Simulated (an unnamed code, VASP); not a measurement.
# SiSO in two plane-wave programs

Aim: how closely do two programs agree when they are given the same cell, functional and k mesh? The cell is taken from a series of runs on this material, whose earlier steps may have relaxed, scaled, displaced or heated it; both programs get it as it stands.

Main program and level: unnamed code; plane waves, with VASP 6.6.1 beside it; PBE.

The structure was built from a prototype and need not be the compound's stable phase.

### 1. The structure

It takes space group R3m (No. 160, trigonal). The conventional cell has a = 4.407 Å, b = 4.407 Å, c = 7.259 Å, α = 90.00°, β = 90.00°, γ = 120.00°. Nearest to S lie 1 Si at 2.22 Å. Nearest to Si lie 1 O at 1.60 Å and 1 S at 2.22 Å. O has 1 Si at 1.60 Å nearest. As first built, before any earlier steps moved the atoms or strained the cell (in the runner's words): all C replaced by Si in the R3m structure of CSO. Farther neighbours and most contacts between anions are not listed.

### 2. VASP: single point, PBE

With cell and atoms fixed, the geometry can't cause a difference; cores, projectors, grids and the points listed under the comparison can.

Lines of VASP's logs that name or quote its potential files are left out.

Input file INCAR:

```
SYSTEM = SiSO
PREC = Accurate
ENCUT = 600
EDIFF = 1E-06
NELM = 120
ISMEAR = -1
SIGMA = 0.05
LREAL = .FALSE.
ALGO = Normal
GGA = PE
NBANDS = 14
LORBIT = 11
LWAVE = .FALSE.
LCHARG = .FALSE.
ISIF = 2
LASPH = .TRUE.
GGA_COMPAT = .FALSE.
EFERMI = MIDGAP
```

Input file POSCAR:

```
SiSO
1.0
    2.2034810369      1.2721803698      2.4197662314
   -2.2034810369      1.2721803698      2.4197662314
    0.0000000000     -2.5443607396      2.4197662314
S Si O
1 1 1
Direct
    0.4999006661      0.4999006661      0.4999006661
    0.8052251299      0.8052251299      0.8052251299
    0.0250742040      0.0250742040      0.0250742040
```

Input file KPOINTS:

```
Automatic mesh
0
Gamma
7 7 7
0 0 0
```

Potentials, in the order of the species: S, Si and O (PBE family, release 64).

Run with:

```console
> mpirun -np 1 vasp_std
```

Numbers of over 12 decimals in the logs are rounded to 6 here.

The program printed:

```text
[banner, memory and clock lines left out]
running    1 mpi-ranks, on    1 nodes
 distrk:  each k-point on    1 cores,    1 groups
 distr:  one band on    1 cores,    1 groups

 POSCAR found type information on POSCAR S SiO
 POSCAR found :  3 types and       3 ions
 LDA part: xc-table for (Slater+PW92), standard interpolation
 POSCAR, INCAR and KPOINTS ok, starting setup
 FFT: planning ... GRIDC
 FFT: planning ... GRID_SOFT
 FFT: planning ... GRID
 WAVECAR not read
 entering main loop
       N       E                     dE             d eps       ncg     rms          rms(c)
DAV:   1     0.528423037593E+02    0.52842E+02   -0.77065E+03  1232   0.112E+03
DAV:   2    -0.157413756370E+02   -0.68584E+02   -0.61662E+02  1624   0.187E+02
DAV:   3    -0.187800468148E+02   -0.30387E+01   -0.30112E+01  1556   0.411E+01
DAV:   4    -0.188042258737E+02   -0.24179E-01   -0.24175E-01  1496   0.410E+00
DAV:   5    -0.188045076771E+02   -0.28180E-03   -0.28180E-03  1592   0.444E-01    0.121E+01
DAV:   6    -0.164596571314E+02    0.23449E+01   -0.84023E+00  1316   0.309E+01    0.657E+00
DAV:   7    -0.163290404992E+02    0.13062E+00   -0.65352E-01  1412   0.812E+00    0.469E+00
DAV:   8    -0.163032486472E+02    0.25792E-01   -0.16885E-01  1502   0.325E+00    0.112E+00
DAV:   9    -0.163020330402E+02    0.12156E-02   -0.90510E-03  1568   0.104E+00    0.402E-01
DAV:  10    -0.163022762649E+02   -0.24322E-03   -0.23082E-03  1448   0.397E-01    0.104E-01
DAV:  11    -0.163023320552E+02   -0.55790E-04   -0.16101E-04  1556   0.105E-01    0.454E-02
DAV:  12    -0.163023657540E+02   -0.33699E-04   -0.37239E-05  1382   0.494E-02    0.110E-02
DAV:  13    -0.163023667747E+02   -0.10207E-05   -0.19983E-06  1630   0.127E-02    0.784E-03
DAV:  14    -0.163023668845E+02   -0.10977E-06   -0.65871E-07   922   0.729E-03
   1 F= -.16302367E+02 E0= -.16302367E+02  d E =-.332094E-06
```

From OUTCAR (step 2):

```text
ion  position               nearest neighbor table
   1  0.500  0.500  0.500-   2 2.22   2 2.55   2 2.55   2 2.55
   2  0.805  0.805  0.805-   3 1.60   1 2.22   1 2.55   1 2.55   1 2.55
   3  0.025  0.025  0.025-   2 1.60

  LATTYP: Found a trigonal (rhomboedric) cell.
 ALAT       =     3.5112733001
 COS(alpha) =     0.2123752367

 Subroutine GETGRP returns: Found  6 space group operations
 (whereof  6 operations were pure point group operations)

The static configuration has the point symmetry C_3v.

 Found     44 irreducible k-points:

   k-points           NKPTS =     44   k-points in BZ     NKDIM =     44   number of bands    NBANDS=     14

   dimension x,y,z NGX =    28 NGY =   28 NGZ =   28
   dimension x,y,z NGXF=    56 NGYF=   56 NGZF=   56

   ENCUT  =  600.0 eV  44.10 Ry    6.64 a.u.   7.01  7.01  7.01*2*pi/ulx,y,z

   NELECT =      16.0000    total number of electrons

 k-points in reciprocal lattice and weights: Automatic mesh
   0.00000000  0.00000000  0.00000000       0.003
   0.14285714  0.00000000  0.00000000       0.017
   0.28571429  0.00000000  0.00000000       0.017
   0.42857143  0.00000000  0.00000000       0.017
   0.14285714  0.14285714  0.00000000       0.017
   0.28571429  0.14285714  0.00000000       0.035
   0.42857143  0.14285714  0.00000000       0.035
  -0.42857143  0.14285714  0.00000000       0.035
  -0.28571429  0.14285714 -0.00000000       0.035
[...]
0.42857143  0.42857143  0.42857143       0.006
  -0.42857143  0.42857143  0.42857143       0.017

 average (electrostatic) potential at core
       1 -85.4256       2 -84.1931       3 -68.2067

 E-fermi :   6.6676

 k-point     1 :       0.0000    0.0000    0.0000
  band No.  band energies     occupation
    ...
      4       2.1317      2.00000
      5       2.1317      2.00000
      6       3.7608      2.00000
      7       5.9583      2.00000
      8       5.9583      2.00000
      9       7.1994      0.00005
     10       7.9136      0.00000
     11       7.9136      0.00000
     12      14.5239      0.00000
     13      15.2877      0.00000
    ...

 k-point     2 :       0.1429    0.0000    0.0000
  band No.  band energies     occupation
    ...
      4       2.0425      2.00000
      5       2.2568      2.00000
      6       3.3821      2.00000
      7       5.4326      2.00000
      8       5.6760      2.00000
      9       7.9552      0.00000
     10       8.1409      0.00000
     11       8.9014      0.00000
     12      14.2651      0.00000
     13      15.1338      0.00000
    ...

 k-point     3 :       0.2857    0.0000    0.0000
  band No.  band energies     occupation
    ...
      4       1.8525      2.00000
      5       2.6307      2.00000
      6       3.1176      2.00000
      7       4.7995      2.00000
      8       4.9599      2.00000
      9       8.7247      0.00000
     10       8.7692      0.00000
     11      10.8001      0.00000
     12      14.1856      0.00000
     13      14.6403      0.00000
    ...

  Total       -0.0415970     -0.0415970      0.0698161      0.0000000      0.0000000      0.0000000
  in kB       -1.6375306     -1.6375306      2.7484231      0.0000000      0.0000000      0.0000000
  external PRESSURE =      -0.1755460 kB  Pullay stress =       0.0000000 kB

  energy-cutoff  :      600.00
  volume of cell :       40.70
      direct lattice vectors                 reciprocal lattice vectors
     2.203481037  1.272180370  2.419766231     0.226913684  0.131008677  0.137754354
    -2.203481037  1.272180370  2.419766231    -0.226913684  0.131008677  0.137754354
     0.000000000 -2.544360740  2.419766231     0.000000000 -0.262017353  0.137754354

 POSITION                                       TOTAL-FORCE (eV/Angst)
 -----------------------------------------------------------------------------------
      0.00000      0.00000      3.62893         0.000000      0.000000      0.036531
      0.00000      0.00000      5.84537         0.000000      0.000000     -0.180984
      0.00000      0.00000      0.18202         0.000000      0.000000      0.144453
 -----------------------------------------------------------------------------------
    total drift:                                0.000000     -0.000000      0.000154

  FREE ENERGIE OF THE ION-ELECTRON SYSTEM (eV)
  ---------------------------------------------------
  free  energy   TOTEN  =       -16.3023668845 eV

  energy  without entropy=      -16.3023665524  energy(sigma->0) =      -16.30236672

 total charge
# of ion       s       p       d       tot
------------------------------------------
    1        1.369   2.321   0.000   3.690
    2        0.706   0.747   0.000   1.453
    3        1.586   3.478   0.000   5.064
--------------------------------------------------
tot          3.662   6.546   0.000  10.208

[... 3 further parts left out ...]
```

The run ends at a pressure of -0.02 GPa, with forces up to 0.18 eV/Å.

### 3. The unnamed code: single point, PBE

The unnamed code runs on its default PAW (the set named soft_2) files.

The same cell, functional, mesh and smearing now go to the unnamed code, which takes its cutoff from its data sets.

Input file input.yaml:

```yaml
crystal:
  lattice:
    - [2.2034810369, 1.2721803698, 2.4197662314]
    - [-2.2034810369, 1.2721803698, 2.4197662314]
    - [0.0, -2.5443607396, 2.4197662314]
  atoms:
    - { symbol: S, position: [0.4999006661, 0.4999006661, 0.4999006661] }
    - { symbol: Si, position: [0.8052251299, 0.8052251299, 0.8052251299] }
    - { symbol: O, position: [1.025074204, 1.025074204, 1.025074204] }
kpoints:
  mp_grid: { grid: [7, 7, 7] }
  band_path:
    path:
      - [[0.0, 0.0, 0.0], [0.5, 0.0, 0.0], [0.5, 0.35093864, -0.35093864]]
      - [[0.64906136, 0.5, 0.35093864], [0.5, 0.5, 0.5], [0.0, 0.0, 0.0], [0.42546932, 0.0, -0.42546932]]
      - [[0.57453068, 0.42546932, 0.0], [0.5, 0.5, 0.0], [0.57453068, 0.57453068, 0.35093864], [0.5, 0.5, 0.5]]
      - [[0.5, 0.0, 0.0], [0.64906136, 0.42546932, 0.42546932]]
    npoints: 7
scf:
  occupations: { method: fermi_dirac, width: 0.05 }
  n_extra_bands: 7
hamiltonian:
  xc: pbe
  pseudopotentials: { kind: paw }
output:
  forces: true
  stress: true
  populations: true
  write_bands: true
```

Run with:

```console
> dft run input.yaml --threads 2 --pin off --max-ram 5120MiB --backend cpu --events-out ev --progress --plain --runs-dir out
```

The program printed:

```text
scf.n_extra_bands = 7 over 8 filled bands (N_el = 16.0): the run solves 15 bands
Engine: dft, aarch64-unknown-linux-gnu
Pseudopotentials: kind: paw
Pseudopotential: S, paw, valence charge 6, recommended cutoff 420 eV (normal), S.paw
Pseudopotential: Si, paw, valence charge 4, recommended cutoff 420 eV (normal), Si.paw
Pseudopotential: O, paw, valence charge 6, recommended cutoff 420 eV (normal), O.paw
Functional definition: PBE
  parameter kappa = 0.804
  parameter beta = 0.066725
  exchange = pbe_x(kappa = kappa, mu = beta*pi^2/3)
  correlation = pbe_c(beta = beta)
Crystal: 3 atoms, lattice volume = 40.699 Å³
Basis set: ecut = 420 eV, 789 PW (Γ), exchange–correlation on 48×48×48 points (8 copies of the dense FFT grid, shifted against one another)
Bands: 15, of which v1, the nominal top of the filled ones, is band 8 counted from 1 (7 counted from 0)
Symmetry: 6 space group operations
Space group: R3m (ITA 160), of the structure as read, at distance tolerance 3.4e-5 Å
k-points: 44 of 343 (time reversal used)
Non-local potential: S, projectors of the file, l = 0: 2, l = 1: 2, l = 2: 2
Non-local potential: Si, projectors of the file, l = 0: 2, l = 1: 2, l = 2: 2
Non-local potential: O, projectors of the file, l = 0: 2, l = 1: 2, l = 2: 1
PAW form: soft (Blöchl's): semilocal exchange-correlation on the pseudo side does not see the compensation charge
PAW one-centre angular grid: S, 110 points (default); XC on 64 Gauss nodes
PAW one-centre angular grid: Si, 110 points (default); XC on 64 Gauss nodes
PAW one-centre angular grid: O, 110 points (default); XC on 64 Gauss nodes
Initial density: superposition of atomic densities (neutral atoms: chi_scale 0, normalization atom), corrected by the library's trained network
Initial wavefunctions: pseudopotential atomic-orbital guess
Functional: x = pbe(κ = 0.804, μ = 0.219515), c = pbe(β = 0.066725)
SCF iter   1: F=—  HF=-2104.634939 eV  |F-HF|=—  |Δ(HF+E_count)|=         —  Δρ=6.24e-3  dr2=1.81e-2  ethr=1.77e-3  ⟨swp⟩=6.2  Hψ=4522  notcnv=0  defer=16
preconditioner: auto → none  [insulator: Δε(μ)=1.232 eV  Ē_g=14.178 eV  σ=0.050 eV  W_gap=1.00  n_scr=6 (ndim 8)  ℏωp=23.3 eV  f_vac=0.000  D(μ)=0.00/eV (n_scr^D=0)  ε∞_Penn≈3.7]
SCF iter   2: F=—  HF=-2104.632118 eV  |F-HF|=—  |Δ(HF+E_count)|=   2.82e-3  Δρ=2.28e-3  dr2=2.60e-3  ethr=1.13e-4  ⟨swp⟩=1.4  Hψ=1051  notcnv=0  defer=42
SCF iter   3: F=—  HF=-2104.631853 eV  |F-HF|=—  |Δ(HF+E_count)|=   2.65e-4  Δρ=3.85e-4  dr2=5.72e-5  ethr=1.62e-5  ⟨swp⟩=2.4  Hψ=847  notcnv=0  defer=42
SCF iter   4: F=—  HF=-2104.632044 eV  |F-HF|=—  |Δ(HF+E_count)|=   1.91e-4  Δρ=8.73e-5  dr2=2.72e-6  ethr=3.58e-7  ⟨swp⟩=2.5  Hψ=881  notcnv=0  defer=42
SCF iter   5: F=—  HF=-2104.632044 eV  |F-HF|=—  |Δ(HF+E_count)|=   2.72e-7  Δρ=2.32e-5  dr2=1.02e-7  ethr=1.70e-8  ⟨swp⟩=2.3  Hψ=883  notcnv=0  defer=42
SCF iter   6: F=-2104.632044 eV  HF=-2104.632044 eV  |F-HF|=2.29e-9  |Δ(HF+E_count)|=   7.84e-8  Δρ=4.47e-6  dr2=4.60e-9  ethr=6.25e-10  ⟨swp⟩=8.6  Hψ=3237  notcnv=0
SCF 1 converged in 6 iterations: F = -2104.632044 eV  dr2 = 4.60e-9
  greatest PAW one-centre occupation: 0.877 electrons in one spin orbital (limit 2), on the O atom at site 2 (counted from 0), in its partial waves of l = 0
NSCF: frozen V_eff on 67 k-points
SCF converged after 6 iterations
Free energy (F): -2104.632044 eV
Harris-Foulkes:  -2104.632044 eV  (|F-HF|=2.29e-9)
Internal energy: -2104.632044 eV  (E = F + TS)
E sigma→0 (E₀):  -2104.632044 eV
Entropy (-TS):   -0.000000 eV (-0.000 meV/atom)
Fermi energy:    8.044319 eV
--- Per-component energies (eV) ---
  E_band       = 14.182352
  E_kinetic    = 324.743499
  E_local      = -479.041758  (includes V_loc(G=0)·N_el)
  E_nonlocal   = 100.391185
  E_hartree    = 169.847857
  E_xc         = -226.296289
  E_vxc        = -228.788668  (∫ρ·V_xc dr)
  E_paw        = -1270.671007  (= ΣΔE_a)
  E_vpaw       = -42.820837  (= ΣTr[D̂ρ^β])
  E_aug_tail   = 0.002456  (compensation charges beyond the density's cutoff)
  E_ewald      = -723.607987
  E_smearing   = -0.000000  (= −TS)
  E_closure    = -0.000000  (closes the sum)
  Σ components = -2104.632044   (vs F -2104.632044, Δ=0.00e0)
--- Forces (eV/Å), atoms counted from 1 ---
  atom   1  S      0.00000000     0.00000000     0.00905588
  atom   2  Si     0.00000000     0.00000000    -0.00038478
  atom   3  O      0.00000000    -0.00000000    -0.00863991
  max |Σ_I F_I| component: 3.12e-5 eV/Å
--- Stress (GPa, compression-positive) ---
        0.072365      -0.000000      -0.000000
       -0.000000       0.072365       0.000000
       -0.000000       0.000000      -0.138075
  P = ⅓ Tr σ = 0.0022 GPa (0.022 kbar)
--- Band table (eV; the first three rows and the last of 44) ---
  k-point 0: bands = [... 4 lower, 3.5094, 5.1433, 7.3394, 7.3394, 8.5719, 9.2981, 9.2981, 15.8605, ... 3 higher]
  k-point 1: bands = [... 4 lower, 3.6346, 4.7628, 6.8075, 7.0567, 9.3343, 9.5256, 10.2840, 15.6037, ... 3 higher]
  k-point 2: bands = [... 4 lower, 4.0086, 4.4980, 6.1763, 6.3404, 10.0996, 10.1537, 12.1852, 15.5262, ... 3 higher]
  k-point 43: bands = [... 4 lower, 2.5954, 3.1426, 4.7483, 5.2928, 9.7825, 13.4681, 13.7743, 18.3096, ... 3 higher]
--- Löwdin populations: 3 sites ---
  site symbol       q [e]
     0      S      6.0201
     1     Si      2.9582
     2      O      6.7869
  spilling = 0.014675 (of n_electrons = 16.000000)
```

Wall time 3 s (2 threads of Arm Neoverse V1, shared host).

The column dr2 measures how far the density is from self-consistency, as an energy; F and HF (Harris–Foulkes) agree once it is small.

### 4. Differences

Known differences besides the potentials themselves: the cutoff is 420 eV in the unnamed code and 600 eV in VASP. Total energies have different zeros and are not compared.

The two programs side by side:

| quantity | unnamed code | VASP | difference |
| --- | --- | --- | --- |
| pressure (GPa) | 0.00 | -0.02 | +0.02 |
| gap on the k mesh (eV) | 1.175 | 1.181 | -0.006 |

Forces (eV/Å; atoms numbered as in POSCAR):

| atom | unnamed code x, y, z | VASP x, y, z |
| --- | --- | --- |
| S1 | 0.000, 0.000, 0.009 | 0.000, 0.000, 0.037 |
| Si2 | 0.000, 0.000, 0.000 | 0.000, 0.000, -0.181 |
| O3 | 0.000, 0.000, -0.009 | 0.000, 0.000, 0.144 |

The forces differ by 79 meV/Å r.m.s., where the r.m.s. force is 0.004 eV/Å in the unnamed code and 0.078 eV/Å in VASP: the atoms lie near their places of rest in the unnamed code, so a percentage would say little (all taken over all components). A gap on the mesh is an upper bound, since the band edges may lie between its points.

### 5. Summary of results

- r.m.s. force difference (single point, PBE): 79 meV/Å

What this shows: The r.m.s. force difference is 79 meV/Å (single point, PBE), beyond the 12 meV/Å picked in this series as the mark of a large difference. What causes the difference of the single point, PBE pair stays open here. Such differences can come from data sets, numerical settings and the points named under the comparisons, not from the functional's error against experiment.

[Lines on the potential files, build, host, timing and source positions are cut from VASP's logs without a mark.]

[Logs are printed without paths, hosts, clocks, repeated set-up lines and the standing remarks that a program may print on its own settings, such as how far it seeks lower states.]

[Hosts, paths, dates, database ids (printed as entryN), source tags and the programs' standing remarks are cut or masked in the printed files.]

[VASP runs that did not converge can be left out without a line of their own.]
